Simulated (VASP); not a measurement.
# BaMgF4 in VASP: further runs

BaMgF4 is run at these levels: PBEsol; tasks: single point.

Program: VASP 6.6.1. These are calculated values, not measurements. Logs are shortened: lines on timing, memory, paths and dates and some standing lists are left out, and cuts for length are marked.

### Step 1. The cell of the first run

The typed cell holds 24 atoms: a = 8.184 Å, b = 5.822 Å, c = 7.568 Å, α = 90.00°, β = 105.69°, γ = 90.00°.

### Step 2. Single point, PBEsol

INCAR reads:

```
PREC = Accurate
ENCUT = 520
EDIFF = 1E-7
ISMEAR = -1
SIGMA = 0.01
LREAL = Auto
LASPH = T
NELM = 80
ALGO = Normal
ISIF = 2
LWAVE = F
LCHARG = T
GGA = PS
LELF = T
LVHAR = T
NBANDS = 98
ISYM = 0
```

KPOINTS reads:

```
Automatic mesh
0
Gamma
  1 2 1
  0.25 0.25 0.25
```

POSCAR reads:

```
BaMgF4
1.0
    8.1836179200      0.0000000000      0.0000000000
    0.0000000000      0.0000000000     -5.8224952900
   -2.0459044800      7.2857847700      0.0000000000
Ba Mg F
4 4 16
Direct
    0.1747253962      0.8539056227      0.6988423000
    0.3252746038      0.3539056227      0.3011577000
    0.6747253962      0.8539056227      0.6988423000
    0.8252746038      0.3539056227      0.3011577000
    0.0423565082      0.8100884015      0.1689575607
    0.4576434918      0.3100884015      0.8310424393
    0.5423565082      0.8100884015      0.1689575607
    0.9576434918      0.3100884015      0.8310424393
    0.2896720905      0.7961989115      0.1582026976
    0.2103279095      0.2961989115      0.8417973024
    0.0990795998      0.6191345841      0.3948732557
    0.4009204002      0.1191345841      0.6051267443
    0.0142669604      0.4912402538      0.0569590806
    0.4180986344      0.5799512263      0.6724826650
    0.0819013656      0.0799512263      0.3275173350
    0.4857330396      0.9912402538      0.9430409194
    0.7896720905      0.7961989115      0.1582026976
    0.7103279095      0.2961989115      0.8417973024
    0.5990795998      0.6191345841      0.3948732557
    0.9009204002      0.1191345841      0.6051267443
    0.5142669604      0.4912402538      0.0569590806
    0.9180986344      0.5799512263      0.6724826650
    0.5819013656      0.0799512263      0.3275173350
    0.9857330396      0.9912402538      0.9430409194
```

Potentials or basis: VASP PAW PBE potentials, release 64 (Ba_sv, Mg, F).

Run with:

```
cat potpaw_PBE.64/Ba_sv/POTCAR potpaw_PBE.64/Mg/POTCAR potpaw_PBE.64/F/POTCAR > POTCAR
mpirun -np 1 vasp_std > vasp.out
```

OUTCAR:

```text
PREC = Accurate
   ENCUT = 520
   EDIFF = 1E-7
   ISMEAR = -1
   LREAL = Auto
   LASPH = T
   NELM = 80
   ISIF = 2
   GGA = PS
   ISYM = 0

 ion  position               nearest neighbor table
   1  0.175  0.854  0.699-  14 2.60  22 2.60  11 2.60  12 2.65  20 2.66  10 2.78  16 2.83  24 2.83
                            15 3.01   6 3.49   8 3.49   5 3.87   6 3.89   8 3.89   5 4.00   7 4.00
   2  0.325  0.354  0.301-  15 2.60  23 2.60  12 2.60  11 2.65  19 2.66   9 2.78  13 2.83  21 2.83
                            14 3.01   5 3.49   7 3.49   6 3.87   5 3.89   7 3.89   6 4.00   8 4.00
   3  0.675  0.854  0.699-  22 2.60  14 2.60  19 2.60  20 2.65  12 2.66  18 2.78  24 2.83  16 2.83
                            23 3.01   8 3.49   6 3.49   7 3.87   8 3.89   6 3.89   7 4.00   5 4.00
   4  0.825  0.354  0.301-  23 2.60  15 2.60  20 2.60  19 2.65  11 2.66  17 2.78  21 2.83  13 2.83
                            22 3.01   7 3.49   5 3.49   8 3.87   7 3.89   5 3.89   8 4.00   6 4.00
   5  0.042  0.810  0.169-  15 1.95  24 1.95  11 1.99  13 2.03  17 2.05   9 2.05   2 3.49   4 3.49
                             1 3.87   2 3.89   4 3.89   1 4.00   3 4.00
   6  0.458  0.310  0.831-  14 1.95  21 1.95  12 1.99  16 2.03  18 2.05  10 2.05   1 3.49   3 3.49
                             2 3.87   1 3.89   3 3.89   2 4.00   4 4.00
   7  0.542  0.810  0.169-  23 1.95  16 1.95  19 1.99  21 2.03   9 2.05  17 2.05   4 3.49   2 3.49
                             3 3.87   4 3.89   2 3.89   3 4.00   1 4.00
   8  0.958  0.310  0.831-  22 1.95  13 1.95  20 1.99  24 2.03  10 2.05  18 2.05   3 3.49   1 3.49
                             4 3.87   3 3.89   1 3.89   4 4.00   2 4.00
   9  0.290  0.796  0.158-   7 2.05   5 2.05   2 2.78
  10  0.210  0.296  0.842-   8 2.05   6 2.05   1 2.78
  11  0.099  0.619  0.395-   5 1.99   1 2.60   2 2.65   4 2.66
  12  0.401  0.119  0.605-   6 1.99   2 2.60   1 2.65   3 2.66
  13  0.014  0.491  0.057-   8 1.95   5 2.03   2 2.83   4 2.83
  14  0.418  0.580  0.672-   6 1.95   1 2.60   3 2.60   2 3.01
  15  0.082  0.080  0.328-   5 1.95   2 2.60   4 2.60   1 3.01
  16  0.486  0.991  0.943-   7 1.95   6 2.03   1 2.83   3 2.83
  17  0.790  0.796  0.158-   5 2.05   7 2.05   4 2.78
  18  0.710  0.296  0.842-   6 2.05   8 2.05   3 2.78
  19  0.599  0.619  0.395-   7 1.99   3 2.60   4 2.65   2 2.66
  20  0.901  0.119  0.605-   8 1.99   4 2.60   3 2.65   1 2.66
  21  0.514  0.491  0.057-   6 1.95   7 2.03   4 2.83   2 2.83
  22  0.918  0.580  0.672-   8 1.95   3 2.60   1 2.60   4 3.01
  23  0.582  0.080  0.328-   7 1.95   4 2.60   2 2.60   3 3.01
  24  0.986  0.991  0.943-   5 1.95   8 2.03   3 2.83   1 2.83

IMPORTANT INFORMATION: All symmetrisations will be switched off!
NOSYMM: (Re-)initialisation of all symmetry stuff for point group C_1.

----------------------------------------------------------------------------------------

                                     Primitive cell

  volume of cell :     347.1609

  direct lattice vectors                    reciprocal lattice vectors
     8.183617920  0.000000000  0.000000000     0.122195343  0.034313394  0.000000000
     0.000000000  0.000000000 -5.822495290     0.000000000  0.000000000 -0.171747670
    -2.045904480  7.285784770  0.000000000     0.000000000  0.137253574  0.000000000

  length of vectors
     8.183617920  5.822495290  7.567587783     0.126921672  0.171747670  0.137253574

  position of ions in fractional coordinates (direct lattice)
     0.174725396  0.853905623  0.698842300
     0.325274604  0.353905623  0.301157700
     0.674725396  0.853905623  0.698842300
     0.825274604  0.353905623  0.301157700
     0.042356508  0.810088402  0.168957561
     0.457643492  0.310088402  0.831042439
[... 16 lines left out ...]
     0.581901366  0.079951226  0.327517335
     0.985733040  0.991240254  0.943040919

  ion indices of the primitive-cell ions
   primitive index   ion index
                 1           1
                 2           2
                 3           3
                 4           4
                 5           5
                 6           6
[... 16 lines left out ...]
                23          23
                24          24

----------------------------------------------------------------------------------------

 KPOINTS: Automatic mesh

Automatic generation of k-mesh.
 Grid dimensions read from file:
 generate k-points for:    1    2    1

 Generating k-lattice:

  Cartesian coordinates                     Fractional coordinates (reciprocal lattice)
     0.122195343  0.034313394  0.000000000     1.000000000  0.000000000  0.000000000
     0.000000000  0.000000000 -0.085873835     0.000000000  0.500000000  0.000000000
     0.000000000  0.137253574  0.000000000     0.000000000  0.000000000  1.000000000

  Length of vectors
     0.126921672  0.085873835  0.137253574

  Shift w.r.t. Gamma in fractional coordinates (k-lattice)
     0.250000000  0.250000000  0.250000000

 Subroutine IBZKPT returns following result:
 ===========================================

 Found      4 irreducible k-points:

 Following reciprocal coordinates:
            Coordinates               Weight
  0.250000  0.125000  0.250000      2.000000
 -0.250000  0.125000 -0.250000      2.000000
  0.250000 -0.375000  0.250000      2.000000
 -0.250000 -0.375000 -0.250000      2.000000
   k-points           NKPTS =      4   k-points in BZ     NKDIM =      4   number of bands    NBANDS=     98
   number of dos      NEDOS =    301   number of ions     NIONS =     24
   total plane-waves  NPLWV = 172032
   dimension x,y,z NGX =    64 NGY =   48 NGZ =   56
   dimension x,y,z NGXF=   128 NGYF=   96 NGZF=  112
   ions per type =               4   4  16
   NGX,Y,Z   is equivalent  to a cutoff of  13.00, 13.71, 12.30 a.u.
   NGXF,Y,Z  is equivalent  to a cutoff of  26.00, 27.41, 24.60 a.u.
 SYSTEM =  unknown system
   PREC   = accura    normal or accurate (medium, high low for compatibility)
   ISTART =      0    job   : 0-new  1-cont  2-samecut
   ICHARG =      2    charge: 1-file 2-atom 10-const
   ISPIN  =      1    spin polarized calculation?
   LNONCOLLINEAR =      F non collinear calculations
   LSORBIT =      F    spin-orbit coupling
   LASPH  =      T    aspherical Exc in radial PAW
   ENCUT  =  520.0 eV  38.22 Ry    6.18 a.u.  15.22 10.83 14.07*2*pi/ulx,y,z
   NELM   =     80;   NELMIN=  2; NELMDL= -5     # of ELM steps
   EDIFF  = 0.1E-06   stopping-criterion for ELM
   LREAL  =      T    real-space projection
   EDIFFG = 0.1E-05   stopping-criterion for IOM
   NSW    =      0    number of steps for IOM
   IBRION =     -1    ionic relax: 0-MD 1-quasi-New 2-CG
   NFREE  =      0    steps in history (QN), initial steepest desc. (CG)
   ISIF   =      2    stress and relaxation
   ISYM   =      0    0-nonsym 1-usesym 2-fastsym
   POTIM  = 0.5000    time-step for ionic-motion
   TEBEG  =    0.0;   TEEND  =   0.0 temperature during run
   PSTRESS=    0.0 pullay stress
   NELECT =     160.0000    total number of electrons
   NUPDOWN=      -1.0000    fix difference up-down
   EMIN   =  10.00;   EMAX   =-10.00  energy-range for DOS
   EFERMI =   0.00;   METHOD = LEGACY
   ISMEAR =    -1;   SIGMA  =   0.01  broadening in eV -4-tet -1-fermi 0-gaus
   EFERMI_NEDOS =   21; number of points for ismear=-14 and -15
   IALGO  =     38    algorithm
   IMIX   =      4    mixing-type and parameters
     AMIX     =   0.40;   BMIX     =  1.00
     AMIX_MAG =   1.60;   BMIX_MAG =  1.00
  volume/ion in A,a.u.               =      14.47        97.61
  Fermi-wavevector in a.u.,A,eV,Ry     =   1.264555  2.389663 21.757083  1.599101
  Thomas-Fermi vector in A             =   2.397855
   LORBIT       =      0    0 simple, 1 ext, 2 COOP (PROOUT), +10 PAW based schemes
   GGA     = PS    functional components
   LHFCALC =     F    Hartree Fock is set to
   AEXX    =    0.0000 exact exchange contribution
   IVDW    =     0    specifies the selected vdW correction
   LEPSILON=     F    determine dielectric tensor
   LRPA    =     F    only Hartree local field effects (RPA)
 non-spin polarized calculation
  energy-cutoff  :      520.00
  volume of cell :      347.16
 maximum number of plane-waves:      9349
 NGX is ok and might be reduce to    64
   NGX = 31   NGY = 21   NGZ = 29

 number of electron     160.0000044 magnetization

 Free energy of the ion-electron system (eV)
  ---------------------------------------------------
  ext. energy  EPLUGINS =         0.00000000
  ---------------------------------------------------
  free energy    TOTEN  =      -135.78590751 eV

  energy without entropy =     -135.78590751  energy(sigma->0) =     -135.78590751

 E-fermi :  -1.3692     XC(G=0):  -9.6934

 val. band max:       -1.6142469363   @ k =   0.2500   0.1250   0.2500
 cond. band min:       6.1524721852   @ k =   0.2500   0.1250   0.2500
 fundamental gap:      7.7667191215
 Fermi energy:        -1.3691654095

 k-point     1 :       0.2500    0.1250    0.2500
  band No.  band energies     occupation
      1     -24.5830      2.00000
      2     -24.4696      2.00000
      3     -24.4473      2.00000
      4     -24.3890      2.00000
      5     -21.5285      2.00000
      6     -21.5059      2.00000
[... 84 lines left out ...]
     91       8.0045      0.00000
     92       8.3966      0.00000

 k-point     2 :      -0.2500    0.1250   -0.2500
  band No.  band energies     occupation
      1     -24.5830      2.00000
      2     -24.4696      2.00000
      3     -24.4473      2.00000
      4     -24.3890      2.00000
      5     -21.5285      2.00000
      6     -21.5059      2.00000
[... 84 lines left out ...]
     91       8.0045      0.00000
     92       8.3966      0.00000

 k-point     3 :       0.2500   -0.3750    0.2500
  band No.  band energies     occupation
      1     -24.5452      2.00000
      2     -24.4979      2.00000
      3     -24.4273      2.00000
      4     -24.4031      2.00000
      5     -21.4926      2.00000
      6     -21.4604      2.00000
[... 84 lines left out ...]
     91       8.1585      0.00000
     92       8.2731      0.00000

 k-point     4 :      -0.2500   -0.3750   -0.2500
  band No.  band energies     occupation
      1     -24.5452      2.00000
      2     -24.4979      2.00000
      3     -24.4273      2.00000
      4     -24.4031      2.00000
      5     -21.4926      2.00000
      6     -21.4604      2.00000
[... 84 lines left out ...]
     91       8.1585      0.00000
     92       8.2731      0.00000
 [bands above 92 left out]

------------------------ aborting loop because EDIFF is reached ----------------------------------------

  FORCE on cell =-STRESS in cart. coord.  units (eV):
  Direction    XX          YY          ZZ          XY          YZ          ZX
  --------------------------------------------------------------------------------------
  -------------------------------------------------------------------------------------
  Total        1.5570502      0.1449977      1.0685938     -0.0521931      0.0000056      0.0000012
  in kB        7.1859198      0.6691768      4.9316516     -0.2408757      0.0000260      0.0000055
  external PRESSURE =       4.2622494 kB  Pullay stress =       0.0000000 kB

 VOLUME and BASIS-vectors are now :
 -----------------------------------------------------------------------------
  energy-cutoff  :      520.00
  volume of cell :      347.16
      direct lattice vectors                 reciprocal lattice vectors
     8.183617920  0.000000000  0.000000000     0.122195343  0.034313394  0.000000000
     0.000000000  0.000000000 -5.822495290     0.000000000  0.000000000 -0.171747670
    -2.045904480  7.285784770  0.000000000     0.000000000  0.137253574  0.000000000

 POSITION                                       TOTAL-FORCE (eV/Angst)
 -----------------------------------------------------------------------------------
      0.00012      5.09161     -4.97186        -0.003567      0.053348     -0.000031
      2.04578      2.19417     -2.06061         0.003567     -0.053349     -0.000030
      4.09193      5.09161     -4.97186        -0.003574      0.053348     -0.000029
      6.13759      2.19417     -2.06061         0.003574     -0.053348     -0.000031
      0.00096      1.23099     -4.71674        -0.001142      0.018986     -0.009826
      2.04495      6.05480     -1.80549         0.001142     -0.018986     -0.009826
[... 16 lines left out ...]
      4.09199      2.38622     -0.46552        -0.001145     -0.025225      0.114642
      6.13749      6.87079     -5.77149         0.000584      0.047496     -0.021865
 -----------------------------------------------------------------------------------
    total drift:                               -0.000001     -0.000004      0.005986

  FREE ENERGIE OF THE ION-ELECTRON SYSTEM (eV)
  ---------------------------------------------------
  free  energy   TOTEN  =      -135.7859075123 eV

  energy  without entropy=     -135.7859075123  energy(sigma->0) =     -135.78590751
```

Run time: 2.9 min. Hardware: 1 thread of Intel Xeon Platinum 8488C (Sapphire Rapids), shared host; peak memory 0.45 GiB.

What came out:

```yaml
Free_energy: -135.7859 eV
Pressure: 0.4 GPa
Largest_force: 0.117 eV/Å
Band_gap_on_the_k_mesh: 7.77 eV
```

Forces in eV/Å, atoms in the order of the input:
```
Ba  -0.004  0.053  0.000
Ba   0.004 -0.053  0.000
Ba  -0.004  0.053  0.000
Ba   0.004 -0.053  0.000
Mg  -0.001  0.019 -0.010
Mg   0.001 -0.019 -0.010
Mg  -0.001  0.019 -0.010
Mg   0.001 -0.019 -0.010
F   -0.001 -0.021 -0.039
F    0.001  0.021 -0.039
F   -0.011 -0.074 -0.044
F    0.011  0.074 -0.044
F   -0.001 -0.047 -0.022
F    0.001  0.025  0.115
F   -0.001 -0.025  0.115
F    0.001  0.047 -0.022
F   -0.001 -0.021 -0.039
F    0.001  0.021 -0.039
F   -0.011 -0.074 -0.044
F    0.011  0.074 -0.044
F   -0.001 -0.047 -0.022
F    0.001  0.025  0.115
F   -0.001 -0.025  0.115
F    0.001  0.047 -0.022
```

Stress tensor (GPa, compression positive):
```
 0.72 -0.02  0.00
-0.02  0.07  0.00
 0.00  0.00  0.49
```

Caveat: the PAW data sets were made with another functional, which shifts forces and pressure a little; spin-orbit coupling is left out, which moves the levels of the heavy elements; a shifted mesh leaves out Γ, where band edges can lie. A k mesh can miss the band edges.

### Step 3. Single point, PBEsol

INCAR reads:

```
PREC = Accurate ; ENCUT = 520
EDIFF = 1E-6 ; ISMEAR = 0
SIGMA = 0.01 ; LREAL = False
LASPH = True ; NELM = 80
ALGO = Normal ; ISIF = 2
LWAVE = False ; LCHARG = True
GGA = PS ; LELF = True
LVHAR = True ; NBANDS = 52
```

KPOINTS reads:

```
regular mesh
0
Gamma
  7 7 5
```

POSCAR reads:

```
BaMgF4
1.0
    2.0459044807     -7.2857847719      0.0000000000
    2.0459044807      7.2857847719      0.0000000000
    0.0000000000      0.0000000000      5.8224952912
Ba Mg F
2 2 8
Direct
    0.6507705405      0.3492294595      0.1462847535
    0.3492294595      0.6507705405      0.6462847535
    0.9155695549      0.0844304451      0.1898228285
    0.0844304451      0.9155695549      0.6898228285
    0.4208712419      0.5791287581      0.2036848271
    0.5791287581      0.4208712419      0.7036848271
    0.8027531132      0.1972468868      0.3812815661
    0.1972468868      0.8027531132      0.8812815661
    0.0284902108      0.9715097892      1.0086640158
    0.9715097892      0.0284902108      0.5086640158
    0.1636389648      0.8363610352      0.4197420090
    0.8363610352      0.1636389648      0.9197420090
```

Potentials or basis: VASP PAW PBE potentials, release 64 (Ba_sv, Mg, F).

Run with:

```
cat potpaw_PBE.64/Ba_sv/POTCAR potpaw_PBE.64/Mg/POTCAR potpaw_PBE.64/F/POTCAR > POTCAR
mpirun -np 1 vasp_std > vasp.out
```

It took 7.3 min on 1 thread of Intel Xeon Platinum 8488C (Sapphire Rapids), shared host; peak memory 0.59 GiB.

It converged, with:

```yaml
Free_energy: -67.8840 eV
Pressure: 0.5 GPa
Largest_force: 0.133 eV/Å
Band_gap_on_the_k_mesh: 6.94 eV (least direct gap 6.99 eV)
```

Forces on the atoms (eV/Å):
```
Ba   0.000  0.074 -0.009
Ba   0.000 -0.074 -0.009
Mg   0.000  0.010 -0.003
Mg   0.000 -0.010 -0.003
F    0.000 -0.017 -0.037
F    0.000  0.017 -0.037
F    0.000 -0.054 -0.058
F    0.000  0.054 -0.058
F    0.000  0.051 -0.025
F    0.000 -0.051 -0.025
F    0.000  0.014  0.132
F    0.000 -0.014  0.132
```

Stress tensor (GPa, compression positive):
```
0.78 0.00 0.00
0.00 0.15 0.00
0.00 0.00 0.51
```

Levels at points of the mesh, in eV from the valence-band top:
| k point | band 37 | band 38 | band 39 | band 40 | band 41 | band 42 | band 43 | band 44 |
| --- | --- | --- | --- | --- | --- | --- | --- | --- |
| (0.00, 0.00, 0.00) | -0.28 | -0.09 | -0.06 | -0.05 | 6.94 | 8.33 | 8.93 | 9.09 |

Caveat: the PAW data sets were made with another functional, which shifts forces and pressure a little; spin-orbit coupling is left out, which moves the levels of the heavy elements.
